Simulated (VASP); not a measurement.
# Electronic screening in RaF2, part 2 of 4

Wanted: eps infinity of RaF2, and its cost. The cell is of the fluorite type, one of the forms listed for this formula. The start is a cell from a database of measured crystal structures.

VASP 6.6.1, plane waves and PAW; the level of theory is named at each step.

So far. Step 2 (Ground state): The cell has a gap of 6.08 eV on this mesh. Spin-orbit coupling is left out, which can shift or reorder these edges.

The database entry behind the starting cell is an old determination (1936), so it need not match the best structure at ambient conditions.

## Step 3: DFPT at PBE

Level of this step: PBE; plane waves and PAW (Ra_sv, F) (VASP).

Perturbation theory (LEPSILON) gives the dielectric tensor with local fields, and the Born charges.

File INCAR:

```
SYSTEM = RaF2
PREC = Accurate
ENCUT = 520
EDIFF = 1E-08
NELM = 100
ISMEAR = 0
SIGMA = 0.01
LREAL = .FALSE.
ALGO = Normal
GGA = PE
NBANDS = 18
LWAVE = .FALSE.
LCHARG = .FALSE.
KPAR = 8
LEPSILON = .TRUE.
```

File POSCAR:

```
RaF2
1.0
    0.0000000000      3.1840000000      3.1840000000
    3.1840000000      0.0000000000      3.1840000000
    3.1840000000      3.1840000000      0.0000000000
Ra F
1 2
Direct
    0.0000000000      0.0000000000      0.0000000000
    0.7500000000      0.7500000000      0.7500000000
    0.2500000000      0.2500000000      0.2500000000
```

File KPOINTS:

```
Automatic mesh
0
Gamma
8 8 8
0 0 0
```

Potentials, in the order of the species: Ra_sv and F (PBE family, release 64).

Launch:

```bash
$ mpirun -np 8 vasp_std
```

Log:

```text
[banner, memory and clock lines left out]
running    8 mpi-ranks, on    1 nodes
 distrk:  each k-point on    1 cores,    8 groups
 distr:  one band on    1 cores,    1 groups

 POSCAR found type information on POSCAR RaF
 POSCAR found :  2 types and       3 ions
 [... a notice as in an earlier step ...]

 LDA part: xc-table for (Slater+PW92), standard interpolation
 POSCAR, INCAR and KPOINTS ok, starting setup
 FFT: planning ... GRIDC
 FFT: planning ... GRID_SOFT
 FFT: planning ... GRID
 WAVECAR not read
 entering main loop
       N       E                     dE             d eps       ncg     rms          rms(c)
DAV:   1     0.227092031878E+03    0.22709E+03   -0.11569E+04  1044   0.122E+03
DAV:   2    -0.150531242648E+01   -0.22860E+03   -0.22156E+03  1388   0.304E+02
DAV:   3    -0.178461491751E+02   -0.16341E+02   -0.16309E+02  1400   0.981E+01
DAV:   4    -0.181698127441E+02   -0.32366E+00   -0.32346E+00  1674   0.143E+01
DAV:   5    -0.181785476845E+02   -0.87349E-02   -0.87341E-02  1452   0.151E+00    0.107E+01
DAV:   6    -0.162709230849E+02    0.19076E+01   -0.81635E+00  1140   0.235E+01    0.360E+00
DAV:   7    -0.162998745967E+02   -0.28952E-01   -0.64401E-01  1240   0.580E+00    0.825E+00
DAV:   8    -0.163014061848E+02   -0.15316E-02   -0.13033E-02  1734   0.772E-01    0.860E+00
DAV:   9    -0.163290378417E+02   -0.27632E-01   -0.84465E-02  1126   0.270E+00    0.172E+00
DAV:  10    -0.163231672092E+02    0.58706E-02   -0.12203E-02  1322   0.825E-01    0.219E+00
DAV:  11    -0.163237242978E+02   -0.55709E-03   -0.58076E-03  1094   0.488E-01    0.358E-01
DAV:  12    -0.163233981645E+02    0.32613E-03   -0.16825E-03  1480   0.271E-01    0.204E-01
DAV:  13    -0.163234134833E+02   -0.15319E-04   -0.78917E-04  1368   0.199E-01    0.271E-01
DAV:  14    -0.163233976902E+02    0.15793E-04   -0.85998E-05  1478   0.697E-02    0.257E-01
DAV:  15    -0.163233940177E+02    0.36725E-05   -0.51507E-06  1220   0.156E-02    0.133E-01
DAV:  16    -0.163233907536E+02    0.32641E-05   -0.51041E-06  1324   0.164E-02    0.494E-02
DAV:  17    -0.163233898423E+02    0.91128E-06   -0.21359E-06  1652   0.961E-03    0.107E-02
DAV:  18    -0.163233896159E+02    0.22648E-06   -0.51982E-07  1538   0.510E-03    0.189E-03
DAV:  19    -0.163233896357E+02   -0.19822E-07   -0.17242E-07  1704   0.273E-03    0.383E-03
DAV:  20    -0.163233896239E+02    0.11766E-07   -0.67084E-09   926   0.645E-04    0.240E-03
DAV:  21    -0.163233896173E+02    0.66389E-08   -0.16903E-09   776   0.285E-04
   1 F= -.16323390E+02 E0= -.16323390E+02  d E =-.164166E-18
 Linear response reoptimize wavefunctions to high precision
DAV:   1    -0.163233896162E+02    0.11335E-08   -0.60411E-10   706   0.194E-04
DAV:   2    -0.163233896161E+02    0.30013E-10   -0.18589E-10   638   0.113E-04
 Linear response G [H, r] |phi>, progress :
  Direction:   1
       N       E                     dE             d eps       ncg     rms
RMM:   1    -0.947765542203E+02   -0.94777E+02    0.38523E+02  2220   0.110E+02
RMM:   2    -0.908059805134E+02    0.39706E+01   -0.11752E+01  1842   0.228E+01
RMM:   3    -0.910331221385E+02   -0.22714E+00   -0.11420E+00  2101   0.446E+00
RMM:   4    -0.910699984112E+02   -0.36876E-01   -0.19466E-01  2343   0.159E+00
RMM:   5    -0.910733362099E+02   -0.33378E-02   -0.29016E-02  2397   0.480E-01
RMM:   6    -0.910735744737E+02   -0.23826E-03   -0.51041E-03  2399   0.168E-01
RMM:   7    -0.910735937062E+02   -0.19233E-04   -0.73132E-04  2470   0.657E-02
RMM:   8    -0.910735973458E+02   -0.36396E-05   -0.32207E-03  2461   0.264E-02
RMM:   9    -0.910735978155E+02   -0.46964E-06   -0.41971E-05  2426   0.125E-02
RMM:  10    -0.910735978944E+02   -0.78883E-07    0.14251E-04  2309   0.645E-03
RMM:  11    -0.910735978638E+02    0.30511E-07    0.18007E-04  2181   0.402E-03
RMM:  12    -0.910735979715E+02   -0.10769E-06    0.14784E-04  2014   0.289E-03
RMM:  13    -0.910735981810E+02   -0.20944E-06    0.16832E-04  1768   0.240E-03
RMM:  14    -0.910735981587E+02    0.22238E-07   -0.35760E-05  1637   0.217E-03
RMM:  15    -0.910735981496E+02    0.91715E-08   -0.78589E-06  1583   0.207E-03
RMM:  16    -0.910735981731E+02   -0.23503E-07   -0.24244E-05  1573   0.201E-03
RMM:  17    -0.910735981237E+02    0.49369E-07   -0.29103E-05  1543   0.200E-03
 Linear response G [H, r] |phi>, progress :
  Direction:   2
       N       E                     dE             d eps       ncg     rms
RMM:   1    -0.946796729136E+02   -0.94680E+02    0.39224E+02  2206   0.110E+02
RMM:   2    -0.903845472053E+02    0.42951E+01   -0.12053E+01  1828   0.234E+01
RMM:   3    -0.906173970652E+02   -0.23285E+00   -0.11451E+00  2084   0.461E+00
RMM:   4    -0.906578169628E+02   -0.40420E-01   -0.19621E-01  2327   0.163E+00
RMM:   5    -0.906618987722E+02   -0.40818E-02   -0.31946E-02  2400   0.509E-01
RMM:   6    -0.906622269686E+02   -0.32820E-03   -0.51391E-03  2399   0.174E-01
RMM:   7    -0.906622540993E+02   -0.27131E-04   -0.12666E-03  2457   0.681E-02
RMM:   8    -0.906622586939E+02   -0.45946E-05   -0.16594E-03  2465   0.278E-02
RMM:   9    -0.906622589161E+02   -0.22213E-06   -0.18944E-04  2422   0.132E-02
RMM:  10    -0.906622589313E+02   -0.15197E-07   -0.14064E-05  2308   0.703E-03
RMM:  11    -0.906622589927E+02   -0.61424E-07    0.59714E-05  2187   0.446E-03
RMM:  12    -0.906622590802E+02   -0.87537E-07    0.64071E-05  2008   0.324E-03
RMM:  13    -0.906622590378E+02    0.42458E-07   -0.12164E-05  1789   0.267E-03
RMM:  14    -0.906622590618E+02   -0.23991E-07   -0.60006E-05  1672   0.242E-03
RMM:  15    -0.906622590840E+02   -0.22240E-07   -0.22231E-05  1649   0.229E-03
RMM:  16    -0.906622590628E+02    0.21249E-07   -0.79043E-05  1612   0.225E-03
RMM:  17    -0.906622590720E+02   -0.92891E-08   -0.60752E-05  1583   0.222E-03
 Linear response G [H, r] |phi>, progress :
  Direction:   3
       N       E                     dE             d eps       ncg     rms
RMM:   1    -0.929847278368E+02   -0.92985E+02    0.37706E+02  2148   0.106E+02
RMM:   2    -0.918261932312E+02    0.11585E+01   -0.10224E+01  1819   0.207E+01
RMM:   3    -0.920063310346E+02   -0.18014E+00   -0.96446E-01  2044   0.401E+00
RMM:   4    -0.920309656019E+02   -0.24635E-01   -0.19731E-01  2239   0.141E+00
RMM:   5    -0.920337108738E+02   -0.27453E-02   -0.30986E-02  2283   0.422E-01
RMM:   6    -0.920339164912E+02   -0.20562E-03   -0.52263E-03  2287   0.148E-01
RMM:   7    -0.920339350873E+02   -0.18596E-04   -0.95228E-04  2320   0.565E-02
RMM:   8    -0.920339380336E+02   -0.29463E-05    0.74200E-05  2275   0.236E-02
RMM:   9    -0.920339384610E+02   -0.42740E-06   -0.57020E-04  2204   0.110E-02
RMM:  10    -0.920339381197E+02    0.34132E-06   -0.32020E-04  2068   0.613E-03
[...]
RMM:  12    -0.920339380524E+02    0.19118E-07    0.13714E-04  1832   0.317E-03
RMM:  13    -0.920339380628E+02   -0.10356E-07   -0.29810E-05  1575   0.280E-03
RMM:  14    -0.920339380373E+02    0.25510E-07    0.19495E-05  1479   0.259E-03
RMM:  15    -0.920339380622E+02   -0.24941E-07    0.18560E-05  1431   0.252E-03
RMM:  16    -0.920339380546E+02    0.75976E-08    0.21834E-05  1401   0.248E-03
RMM:  17    -0.920339380478E+02    0.68051E-08    0.26070E-05  1375   0.246E-03
 Linear response to external field (no local field effect), progress :
  Direction:   1
       N       E                     dE             d eps       ncg     rms          rms(c)
RMM:   1    -0.269918499311E+00   -0.26992E+00   -0.62738E-01  2096   0.296E+00
RMM:   2    -0.273178525950E+00   -0.32600E-02   -0.24188E-02  1966   0.690E-01
RMM:   3    -0.273870262539E+00   -0.69174E-03   -0.26337E-03  2245   0.181E-01
RMM:   4    -0.273920415356E+00   -0.50153E-04   -0.15180E-04  2328   0.469E-02
RMM:   5    -0.273924542227E+00   -0.41269E-05   -0.14132E-05  2358   0.121E-02
RMM:   6    -0.273924867681E+00   -0.32545E-06   -0.10820E-06  2358   0.340E-03
RMM:   7    -0.273924897956E+00   -0.30274E-07   -0.16481E-07  2237   0.104E-03
RMM:   8    -0.273924901116E+00   -0.31607E-08    0.11907E-07  2078   0.372E-04
RMM:   9    -0.273924901492E+00   -0.37573E-09    0.25267E-08  1791   0.188E-04
 change of polarisation eV/A/(eV/A) component  1 :     0.548    -0.002    -0.002
 dielectric tensor                  component  1 :     2.536    -0.007    -0.006
 Linear response to external field (no local field effect), progress :
  Direction:   2
       N       E                     dE             d eps       ncg     rms          rms(c)
RMM:   1    -0.267592159770E+00   -0.26759E+00   -0.62240E-01  2109   0.296E+00
RMM:   2    -0.271065941834E+00   -0.34738E-02   -0.24035E-02  1997   0.701E-01
RMM:   3    -0.271853093188E+00   -0.78715E-03   -0.28660E-03  2224   0.192E-01
RMM:   4    -0.271914177700E+00   -0.61085E-04   -0.20497E-04  2332   0.522E-02
RMM:   5    -0.271919500946E+00   -0.53232E-05   -0.15619E-05  2352   0.131E-02
RMM:   6    -0.271919881639E+00   -0.38069E-06   -0.12988E-06  2358   0.377E-03
RMM:   7    -0.271919916547E+00   -0.34908E-07   -0.23539E-07  2221   0.116E-03
RMM:   8    -0.271919920120E+00   -0.35735E-08   -0.56014E-07  2078   0.420E-04
RMM:   9    -0.271919920462E+00   -0.34205E-09   -0.13310E-07  1843   0.213E-04
RMM:  10    -0.271919920123E+00    0.33949E-09   -0.51313E-08  1359   0.152E-04
 change of polarisation eV/A/(eV/A) component  2 :    -0.002     0.544     0.004
 dielectric tensor                  component  2 :    -0.007     2.524     0.011
 Linear response to external field (no local field effect), progress :
  Direction:   3
       N       E                     dE             d eps       ncg     rms          rms(c)
RMM:   1    -0.278328673126E+00   -0.27833E+00   -0.65033E-01  2054   0.298E+00
RMM:   2    -0.281054872325E+00   -0.27262E-02   -0.19943E-02  1963   0.628E-01
RMM:   3    -0.281545817563E+00   -0.49095E-03   -0.16472E-03  2105   0.148E-01
RMM:   4    -0.281586856356E+00   -0.41039E-04   -0.15509E-04  2257   0.401E-02
RMM:   5    -0.281590032509E+00   -0.31762E-05   -0.80724E-06  2214   0.927E-03
RMM:   6    -0.281590230745E+00   -0.19824E-06   -0.80011E-07  2203   0.263E-03
RMM:   7    -0.281590249331E+00   -0.18585E-07   -0.47312E-09  1956   0.791E-04
RMM:   8    -0.281590250834E+00   -0.15030E-08    0.56973E-08  1774   0.332E-04
 change of polarisation eV/A/(eV/A) component  3 :    -0.002     0.004     0.563
 dielectric tensor                  component  3 :    -0.006     0.011     2.579
 Linear response to external field, progress :
  Direction:   1
       N       E                     dE             d eps       ncg     rms          rms(c)
RMM:   1    -0.271897508166E+00   -0.27190E+00   -0.63288E-01  4232   0.296E+00
RMM:   2    -0.275108835869E+00   -0.32113E-02   -0.22776E-02  3967   0.670E-01    0.874E-01
RMM:   3    -0.257369581066E+00    0.17739E-01   -0.16695E-02  3779   0.685E-01    0.486E-01
RMM:   4    -0.265535775891E+00   -0.81662E-02   -0.17715E-02  3872   0.741E-01    0.125E-01
RMM:   5    -0.271068780987E+00   -0.55330E-02   -0.67248E-04  3850   0.183E-01    0.170E-02
RMM:   6    -0.271299770582E+00   -0.23099E-03   -0.74792E-05  4362   0.397E-02    0.103E-02
RMM:   7    -0.271520811046E+00   -0.22104E-03   -0.94163E-06  3917   0.191E-02    0.321E-03
RMM:   8    -0.271540577270E+00   -0.19766E-04   -0.20371E-06  4586   0.593E-03    0.898E-04
RMM:   9    -0.271543168460E+00   -0.25912E-05   -0.36435E-07  4398   0.229E-03    0.262E-04
RMM:  10    -0.271536374120E+00    0.67943E-05   -0.87317E-07  4655   0.848E-04    0.140E-04
RMM:  11    -0.271534830412E+00    0.15437E-05   -0.69576E-08  4274   0.363E-04    0.312E-05
RMM:  12    -0.271535603687E+00   -0.77327E-06   -0.73588E-08  3605   0.184E-04    0.209E-05
RMM:  13    -0.271535596521E+00    0.71666E-08   -0.14305E-07  2415   0.143E-04    0.934E-06
 change of polarisation eV/A/(eV/A) component  1 :     0.495     0.001    -0.000
 dielectric tensor                  component  1 :     2.387     0.003    -0.001
 Linear response to external field, progress :
  Direction:   2
       N       E                     dE             d eps       ncg     rms          rms(c)
RMM:   1    -0.271971137109E+00   -0.27197E+00   -0.63362E-01  4239   0.297E+00
RMM:   2    -0.275093579766E+00   -0.31224E-02   -0.22679E-02  3984   0.673E-01    0.873E-01
RMM:   3    -0.257367217223E+00    0.17726E-01   -0.16689E-02  3787   0.685E-01    0.486E-01
RMM:   4    -0.265536882093E+00   -0.81697E-02   -0.17722E-02  3881   0.741E-01    0.125E-01
RMM:   5    -0.271062404859E+00   -0.55255E-02   -0.67579E-04  3866   0.183E-01    0.170E-02
RMM:   6    -0.271298594628E+00   -0.23619E-03   -0.76591E-05  4389   0.401E-02    0.104E-02
RMM:   7    -0.271522429758E+00   -0.22384E-03   -0.94761E-06  3925   0.191E-02    0.328E-03
RMM:   8    -0.271539589216E+00   -0.17159E-04   -0.20485E-06  4605   0.596E-03    0.901E-04
RMM:   9    -0.271543051289E+00   -0.34621E-05   -0.42847E-07  4404   0.232E-03    0.262E-04
RMM:  10    -0.271536296913E+00    0.67544E-05   -0.10562E-06  4696   0.865E-04    0.139E-04
RMM:  11    -0.271534698456E+00    0.15985E-05   -0.23306E-07  4307   0.366E-04    0.340E-05
RMM:  12    -0.271535514788E+00   -0.81633E-06   -0.91074E-08  3659   0.188E-04    0.212E-05
RMM:  13    -0.271535523699E+00   -0.89102E-08   -0.36360E-08  2417   0.145E-04    0.107E-05
 change of polarisation eV/A/(eV/A) component  2 :     0.001     0.495    -0.002
 dielectric tensor                  component  2 :     0.002     2.387    -0.005
 Linear response to external field, progress :
  Direction:   3
       N       E                     dE             d eps       ncg     rms          rms(c)
RMM:   1    -0.271970729516E+00   -0.27197E+00   -0.63361E-01  4239   0.297E+00
RMM:   2    -0.275093596431E+00   -0.31229E-02   -0.22679E-02  3984   0.673E-01    0.873E-01
RMM:   3    -0.257367192203E+00    0.17726E-01   -0.16687E-02  3787   0.685E-01    0.486E-01
RMM:   4    -0.265536702663E+00   -0.81695E-02   -0.17719E-02  3882   0.741E-01    0.125E-01
RMM:   5    -0.271062326916E+00   -0.55256E-02   -0.67581E-04  3867   0.183E-01    0.170E-02
RMM:   6    -0.271298612076E+00   -0.23629E-03   -0.76603E-05  4391   0.401E-02    0.104E-02
RMM:   7    -0.271522426977E+00   -0.22381E-03   -0.94785E-06  3923   0.191E-02    0.328E-03
RMM:   8    -0.271539606519E+00   -0.17180E-04   -0.20438E-06  4604   0.596E-03    0.901E-04
RMM:   9    -0.271543072283E+00   -0.34658E-05   -0.25736E-07  4403   0.232E-03    0.263E-04
RMM:  10    -0.271536315383E+00    0.67569E-05   -0.66977E-07  4703   0.865E-04    0.139E-04
RMM:  11    -0.271534716705E+00    0.15987E-05   -0.29398E-07  4305   0.366E-04    0.341E-05
RMM:  12    -0.271535534989E+00   -0.81828E-06   -0.10531E-07  3671   0.187E-04    0.212E-05
RMM:  13    -0.271535538605E+00   -0.36160E-08   -0.55301E-08  2402   0.144E-04    0.108E-05
 change of polarisation eV/A/(eV/A) component  3 :     0.001    -0.000     0.495
 dielectric tensor                  component  3 :     0.002    -0.001     2.387
 Born effective charges drift removed
```

Run time: 2.8 min. Hardware: 8 MPI ranks of AMD EPYC 7R43, shared host; peak memory 3.2 GiB.

From OUTCAR (step 3):

```text
The static configuration has the point symmetry O_h .

 Found     29 irreducible k-points:

   k-points           NKPTS =     29   k-points in BZ     NKDIM =     29   number of bands    NBANDS=     18

   NELECT =      24.0000    total number of electrons

  Total        0.7204701      0.7204701      0.7204701      0.0000000     -0.0000000      0.0000000
  in kB       17.8804048     17.8804048     17.8804048      0.0000000     -0.0000000      0.0000000
  external PRESSURE =      17.8804048 kB  Pullay stress =       0.0000000 kB

 POSITION                                       TOTAL-FORCE (eV/Angst)
 -----------------------------------------------------------------------------------
      0.00000      0.00000      0.00000         0.000000     -0.000000     -0.000000
      4.77600      4.77600      4.77600         0.000000     -0.000000      0.000000
      1.59200      1.59200      1.59200        -0.000000      0.000000     -0.000000
 -----------------------------------------------------------------------------------
    total drift:                                0.000000      0.000000      0.000000

 MACROSCOPIC STATIC DIELECTRIC TENSOR (including local field effects in DFT)
 ------------------------------------------------------
           2.386959     0.000000    -0.000000
           0.000000     2.386959     0.000000
           0.000000     0.000000     2.386959
 ------------------------------------------------------

 PIEZOELECTRIC TENSOR (including local field effects)  for field in x, y, z        (C/m^2)
          XX          YY          ZZ          XY          YZ          ZX
  --------------------------------------------------------------------------------
  x     0.00000     0.00000     0.00000     0.00000     0.00000     0.00000
  y     0.00000     0.00000     0.00000     0.00000     0.00000     0.00000
  z     0.00000     0.00000     0.00000     0.00000     0.00000     0.00000

 BORN EFFECTIVE CHARGES (including local field effects) (in |e|, cummulative output)
 ---------------------------------------------------------------------------------
 ion    1
    1     2.63385     0.00000     0.00000
    2     0.00000     2.63385     0.00000
    3     0.00000     0.00000     2.63385
 ion    2
    1    -1.31692     0.00000     0.00000
    2     0.00000    -1.31692     0.00000
    3     0.00000     0.00000    -1.31692
 ion    3
    1    -1.31692     0.00000     0.00000
    2     0.00000    -1.31692     0.00000
    3     0.00000     0.00000    -1.31692

[... 6 parts as in an earlier step ...]

[... 2 further parts left out ...]
```

Energies printed during the response cycles are not total energies of the cell.

Numbers from this step:

- Fermi energy: -0.9213 eV
- pressure: 1.788 GPa
- gap on the k-mesh: 6.053 eV
- least direct gap on the k-mesh: 6.221 eV

Electronic dielectric tensor with local fields:

```
2.39 0.00 0.00
0.00 2.39 0.00
0.00 0.00 2.39
```

Born effective charge (e), principal values of the symmetric part by kind of site:

```csv
atom,atoms with these values,low,middle,high,mean
Ra1,1,2.63,2.63,2.63,2.63
F2,2,-1.32,-1.32,-1.32,-1.32
```

In full for F2:

```
-1.32  0.00  0.00
 0.00 -1.32  0.00
 0.00  0.00 -1.32
```

The mean electronic (clamped-ion) dielectric constant is 2.39.

(Continued in part 3 of 4.)

[Lines on the potential files, build, host, timing and source positions are cut from VASP's logs without a mark.]

[Logs are printed without paths, hosts, clocks, repeated set-up lines and the standing remarks that a program may print on its own settings, such as how far it seeks lower states.]

[Hosts, paths, dates, database ids (printed as entryN), source tags and the programs' standing remarks are cut or masked in the printed files.]
